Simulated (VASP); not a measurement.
# YSb (Fm-3m) in VASP: notebook, part 2 of 2

VASP 6.6.1. The steps go on from the part before.

### Step 3. Relaxation of cell and atoms, PBEsol, target pressure 15 GPa, at which the enthalpy is minimised

INCAR

```
  PREC = Accurate
  ENCUT = 600
  EDIFF = 1E-7
  ISMEAR = -1
  SIGMA = 0.05
  LREAL = F
  LASPH = T
  NELM = 80
  ALGO = Normal
  ISIF = 3
  LWAVE = F
  LCHARG = F
  GGA = PS
  IBRION = 2
  NSW = 100
  EDIFFG = -0.002
  PSTRESS = 150.0
```

KPOINTS

```
Automatic mesh
0
Gamma
  14 14 14
```

POSCAR

```
YSb
1.0
    0.0000000000      3.0584590350      3.0584590350
    3.0584590350      0.0000000000      3.0584590350
    3.0584590350      3.0584590350      0.0000000000
Y Sb
1 1
Direct
    0.5000000000      0.5000000000      0.5000000000
    0.0000000000      0.0000000000      0.0000000000
```

Potentials or basis: VASP PAW PBE potentials, release 64 (Y_sv, Sb).

On the command line:

```bash
$ cat potpaw_PBE.64/Y_sv/POTCAR potpaw_PBE.64/Sb/POTCAR > POTCAR
$ mpirun -np 1 vasp_std > vasp.out
```

OUTCAR:

```text
PREC = Accurate
   ENCUT = 600
   EDIFF = 1E-7
   ISMEAR = -1
   LREAL = F
   LASPH = T
   NELM = 80
   ISIF = 3
   GGA = PS
   IBRION = 2
   NSW = 100
   EDIFFG = -0.002
   PSTRESS = 150.0

 ion  position               nearest neighbor table
   1  0.500  0.500  0.500-   2 3.06   2 3.06   2 3.06   2 3.06   2 3.06   2 3.06
   2  0.000  0.000  0.000-   1 3.06   1 3.06   1 3.06   1 3.06   1 3.06   1 3.06

  LATTYP: Found a face centered cubic cell.
 ALAT       =     6.1169180700

  Lattice vectors:

 A1 = (   0.0000000000,   3.0584590350,   3.0584590350)
 A2 = (   3.0584590350,   0.0000000000,   3.0584590350)
 A3 = (   3.0584590350,   3.0584590350,   0.0000000000)

Analysis of symmetry for initial positions (statically):
=====================================================================
 Subroutine PRICEL returns:
 Original cell was already a primitive cell.

[... 180 lines left out ...]
      1     -37.3849      2.00000
      2     -17.3799      2.00000
      3     -17.3799      2.00000
      4     -17.3799      2.00000
      5      -4.7173      2.00000
      6       6.0878      0.00000
      7       6.0878      0.00000
      8       6.0878      0.00000
      9       6.3414      0.00000
     10       6.3414      0.00000
     11       6.3414      0.00000
     12       7.0133      0.00000
[... 572 lines left out ...]
--------------------------------------- Ionic step        7  -------------------------------------------

 number of electron      15.9999999 magnetization

 Free energy of the ion-electron system (eV)
  ---------------------------------------------------
  ext. energy  EPLUGINS =         0.00000000
  ---------------------------------------------------
  free energy    TOTEN  =       -13.42271251 eV

  energy without entropy =      -13.41953302  energy(sigma->0) =      -13.42112277

 E-fermi :   6.6496     XC(G=0): -10.6698

 val. band max:        6.6315690115   @ k =  -0.0714   0.0714   0.0000
 cond. band min:       6.6545484584   @ k =   0.0714   0.0714   0.0000
 fundamental gap:      0.0229794469
 Fermi energy:         6.6496407488

 k-point     1 :       0.0000    0.0000    0.0000
  band No.  band energies     occupation
      1     -35.3647      2.00000
      2     -15.4295      2.00000
      3     -15.4295      2.00000
      4     -15.4295      2.00000
      5      -3.9624      2.00000
      6       7.7026      0.00000
      7       7.7026      0.00000
      8       7.7026      0.00000
      9       7.8750      0.00000
     10       7.8750      0.00000
     11       7.8750      0.00000
     12       8.6485      0.00000
[... 378 lines left out ...]
  energy  without entropy=      -13.4195330209  energy(sigma->0) =      -13.42112277

  enthalpy is  TOTEN    =        -8.8801130311 eV   P V=        4.5425994818

 reached required accuracy - stopping structural energy minimisation
```

OSZICAR:

```text
N       E                     dE             d eps       ncg     rms          rms(c)
DAV:   1     0.598789150290E+02    0.59879E+02   -0.78982E+03  2496   0.130E+03
DAV:   2    -0.954955882694E+01   -0.69428E+02   -0.66258E+02  2924   0.254E+02
DAV:   3    -0.144282186306E+02   -0.48787E+01   -0.48064E+01  4516   0.480E+01
[... 79 lines left out ...]
DAV:   4    -0.134227081385E+02   -0.54166E-05   -0.11927E-05  2960   0.328E-02    0.274E-02
DAV:   5    -0.134227117352E+02   -0.35967E-05   -0.11668E-05  4360   0.148E-02    0.365E-03
DAV:   6    -0.134227120797E+02   -0.34453E-06   -0.32306E-07  2816   0.449E-03    0.285E-03
DAV:   7    -0.134227124176E+02   -0.33791E-06   -0.12436E-07  2736   0.216E-03    0.991E-04
DAV:   8    -0.134227125257E+02   -0.10812E-06   -0.44036E-08  1448   0.170E-03    0.478E-04
DAV:   9    -0.134227125129E+02    0.12826E-07   -0.11589E-08  1360   0.821E-04
   7 F= -.88801130E+01 E0= -.88785233E+01  d E =-.155519E-04
```

It took 4.4 min on 1 thread of AMD EPYC 9R45 (Zen 5), shared host; peak memory 0.29 GiB.

Results:

```yaml
Free_energy: -13.4227 eV
Relaxed_volume: 24.26 Å³/atom
Relaxed_cell: a = 4.094 Å, b = 4.094 Å, c = 4.094 Å, α = 60.00°, β = 60.00°, γ = 60.00°
Space_group_after_relaxing_to_0.1_Å: Fm-3m (No. 225)
Energy_change_on_relaxing_the_run_minimises_the_enthalpy: +178.6 meV/atom
Ionic_steps: 7
Pressure_after_relaxing: 15.0 GPa
Band_gap_on_the_k_mesh: zero (bands 8 and 9 overlap by 1.59 eV)
```

Step by step:
```
step  energy change (eV)  largest force (eV/Å)  pressure (GPa)  volume (Å³)
   1              0.0000                0.0000            0.07        57.22
   2              2.6179                0.0000           60.72        37.86
   3              0.3073                0.0000           13.67        49.08
   4              0.3463                0.0000           14.71        48.64
   5              0.3614                0.0000           15.13        48.48
   6              0.3504                0.0000           14.81        48.59
   7              0.3572                0.0000           15.00        48.52
```

Final structure:
```cif
data_structure
_symmetry_space_group_name_H-M 'P 1'
_symmetry_Int_Tables_number 1
_cell_length_a 4.0940
_cell_length_b 4.0940
_cell_length_c 4.0940
_cell_angle_alpha 60.000
_cell_angle_beta 60.000
_cell_angle_gamma 60.000
_cell_volume 48.52
loop_
_atom_site_label
_atom_site_type_symbol
_atom_site_fract_x
_atom_site_fract_y
_atom_site_fract_z
_atom_site_occupancy
Y1 Y 0.50000 0.50000 0.50000 1
Sb1 Sb 0.00000 0.00000 0.00000 1
```

Caveat: the cell is relaxed towards a set pressure, so the run minimises the enthalpy, not the energy; the volume moved by over 15 % at a fixed basis, so the end points are rough; the PAW data sets were made with another functional, which shifts forces and pressure a little; spin-orbit coupling is left out, which moves the levels of the heavy elements.

### Step 4. Relaxation of cell and atoms, PBEsol

This run uses another cell than the first one, of 29.65 Å³/atom.

INCAR

```
PREC = Accurate ; ENCUT = 600
EDIFF = 1E-6 ; ISMEAR = -1
SIGMA = 0.05 ; LREAL = False
LASPH = True ; NELM = 60
ALGO = Normal ; ISIF = 3
LWAVE = False ; LCHARG = False
GGA = PS ; IBRION = 2
NSW = 100 ; EDIFFG = -0.002
```

KPOINTS is that of step 3.

POSCAR

```
YSb
1.0
    0.0000000000      3.0950000000      3.0950000000
    3.0950000000      0.0000000000      3.0950000000
    3.0950000000      3.0950000000      0.0000000000
Y Sb
1 1
Direct
    0.5000000000      0.5000000000      0.5000000000
    0.0000000000      0.0000000000      0.0000000000
```

On the command line:

```bash
$ cat potpaw_PBE.64/Y_sv/POTCAR potpaw_PBE.64/Sb/POTCAR > POTCAR
$ mpirun -np 1 vasp_std > vasp.out
```

It took 5.3 min on 1 thread of AMD EPYC 9R45 (Zen 5), shared host; peak memory 0.29 GiB.

The run converged. Its results:

| Property | Result |
| --- | --- |
| Free energy | -13.7800 eV |
| Relaxed volume | 28.64 Å³/atom |
| Relaxed cell | a = 4.327 Å, b = 4.327 Å, c = 4.327 Å, α = 60.00°, β = 60.00°, γ = 60.00° |
| Space group after relaxing (to 0.1 Å) | Fm-3m (No. 225) |
| Energy gained by relaxing | 6.8 meV/atom |
| Ionic steps | 28 |
| Pressure after relaxing | 0.0 GPa |
| Band gap on the k mesh | zero (bands 8 and 9 overlap by 1.36 eV) |

The path:
| step | energy change (eV) | largest force (eV/Å) | pressure (GPa) | volume (Å³) |
| --- | --- | --- | --- | --- |
| 1 | 0.0000 | 0.0000 | -2.09 | 59.29 |
| 2 | -0.0079 | 0.0000 | 1.49 | 56.03 |
| 3 | -0.0136 | 0.0000 | 0.01 | 57.28 |
| 4 | -0.0136 | 0.0000 | -0.01 | 57.32 |
| 5 | -0.0136 | 0.0000 | -0.04 | 57.32 |
| 6 | -0.0136 | 0.0000 | -0.05 | 57.32 |
| 7 | -0.0136 | 0.0000 | -0.04 | 57.32 |
| 8 | -0.0136 | 0.0000 | -0.04 | 57.32 |
| 9 | -0.0136 | 0.0000 | -0.04 | 57.32 |
| 10 | -0.0136 | 0.0000 | -0.04 | 57.32 |
| 11 | -0.0136 | 0.0000 | -0.04 | 57.32 |
| 12 | -0.0136 | 0.0000 | -0.04 | 57.32 |
| 13 | -0.0136 | 0.0000 | -0.04 | 57.32 |
| 14 | -0.0136 | 0.0000 | -0.04 | 57.32 |
| 15 | -0.0136 | 0.0000 | -0.04 | 57.32 |
| 16 | -0.0136 | 0.0000 | -0.05 | 57.32 |
| 17 | -0.0136 | 0.0000 | -0.05 | 57.32 |
| 18 | -0.0136 | 0.0000 | -0.05 | 57.31 |
| 19 | -0.0136 | 0.0000 | -0.06 | 57.31 |
| 20 | -0.0136 | 0.0000 | -0.02 | 57.30 |
| 21 | -0.0136 | 0.0000 | -0.01 | 57.28 |
| 22 | -0.0136 | 0.0000 | 0.05 | 57.24 |
| 23 | -0.0136 | 0.0000 | 0.04 | 57.27 |
| 24 | -0.0136 | 0.0000 | 0.04 | 57.27 |
| 25 | -0.0136 | 0.0000 | 0.03 | 57.28 |
| 26 | -0.0136 | 0.0000 | -0.01 | 57.30 |
| 27 | -0.0136 | 0.0000 | -0.05 | 57.29 |
| 28 | -0.0136 | 0.0000 | -0.01 | 57.29 |

Final structure:
```yaml
crystal:
  lattice:
    - [0.00000, 3.05966, 3.05966]
    - [3.05966, 0.00000, 3.05966]
    - [3.05966, 3.05966, 0.00000]
  atoms:
    - { symbol: Y, position: [0.50000, 0.50000, 0.50000] }
    - { symbol: Sb, position: [0.00000, 0.00000, 0.00000] }
```

Levels at points of the mesh, in eV from the Fermi level:
```csv
k point,band 5,band 6,band 7,band 8,band 9,band 10,band 11,band 12
"(0.00, 0.00, 0.00)",-9.97,0.83,0.83,0.83,1.09,1.09,1.09,1.76
"(0.50, 0.00, 0.00)",-8.39,-4.30,-1.82,-1.82,2.98,2.98,3.25,3.41
"(0.50, 0.50, 0.00)",-8.75,-2.93,-0.69,-0.69,-0.53,2.63,3.03,3.68
```

Caveat: the PAW data sets were made with another functional, which shifts forces and pressure a little; spin-orbit coupling is left out, which moves the levels of the heavy elements.

### Step 5. Summary

| cell | gap on the mesh (eV) | pressure (GPa) |
| --- | --- | --- |
| relaxed to 10 GPa from a = 4.325 Å, angles 60.0°, 2 atoms | none | 10.0 |
| relaxed to 15 GPa from a = 4.325 Å, angles 60.0°, 2 atoms | none | 15.0 |
| relaxed from a = 4.377 Å, angles 60.0°, 2 atoms | none | 0.0 |

Alike in all rows: task relaxation of cell and atoms; level PBEsol; potentials or basis VASP PAW PBE potentials, release 64 (Y_sv, Sb); no spin polarisation; k mesh 14 × 14 × 14; cutoff (eV) 600; smearing fermi-dirac 0.05 eV.

Caveats: the PAW data sets were made with another functional, which shifts forces and pressure a little; spin-orbit coupling is left out, which moves the levels of the heavy elements; the cell is relaxed towards a set pressure, so the run minimises the enthalpy, not the energy (at least some runs); the volume moved by over 15 % at a fixed basis, so the end points are rough (at least some runs).

Absolute energies hang on the potentials; compare differences alone.

The gap in the log of VASP goes by the Fermi energy; the results here count the filled bands.